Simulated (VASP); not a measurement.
Wanted: the native input for a VASP 6.6.1 run.

- Task: single point
- Functional: PBEsol
- Potentials or basis: VASP PAW PBE potentials, release 64 (Li_sv, Rh_pv)
- Cutoff: 520 eV
- k mesh: 7 × 7 × 7
- Occupations: fermi-dirac, width 0.01 eV
- Spin: no spin polarisation
- Dipole correction: no
- Further INCAR settings: ALGO = Fast; EDIFF = 1e-07; NBANDS = 20

The structure of Li3Rh lies in POSCAR:

```
Li3Rh
1.0
    0.0000000000      2.8570379710      2.8570379710
    2.8570379710      0.0000000000      2.8570379710
    2.8570379710      2.8570379710      0.0000000000
Li Rh
3 1
Direct
    0.2500000000      0.2500000000      0.2500000000
    0.7500000000      0.7500000000      0.7500000000
    0.5000000000      0.5000000000      0.5000000000
    0.0000000000      0.0000000000      0.0000000000
```

The cell comes from a database or a generator and needn't be the stable form of this composition.

The input as run:

INCAR

```
SYSTEM = Li3Rh
  ALGO = Fast
  EDIFF = 1E-7
  ENCUT = 520
  GGA = PS
  ISIF = 2
  ISMEAR = -1
  LASPH = .True.
  LCHARG = .False.
  LREAL = .False.
  LWAVE = .False.
  NBANDS = 20
  NELM = 100
  PREC = Accurate
  SIGMA = 0.01
```

KPOINTS

```
k-points
0
Gamma
  7 7 7
  0 0 0
```

Potentials or basis: VASP PAW PBE potentials, release 64 (Li_sv, Rh_pv).

Command:

```sh
$ cat potpaw_PBE.64/Li_sv/POTCAR potpaw_PBE.64/Rh_pv/POTCAR > POTCAR
$ mpirun -np 1 vasp_std > vasp.out
```

It gave:

```json
{
  "Band gap on the k mesh": "0.11 eV, indirect (least direct gap 0.35 eV)"
}
```

Caveat: an odd mesh through Γ misses points on the zone boundary, where band edges often lie.

Run time: 35 s on 1 thread of Intel(R) Xeon(R) Platinum 8259CL CPU @ 2.50GHz (Skylake/Cascade Lake) (shared host), peak memory 0.17 GiB.
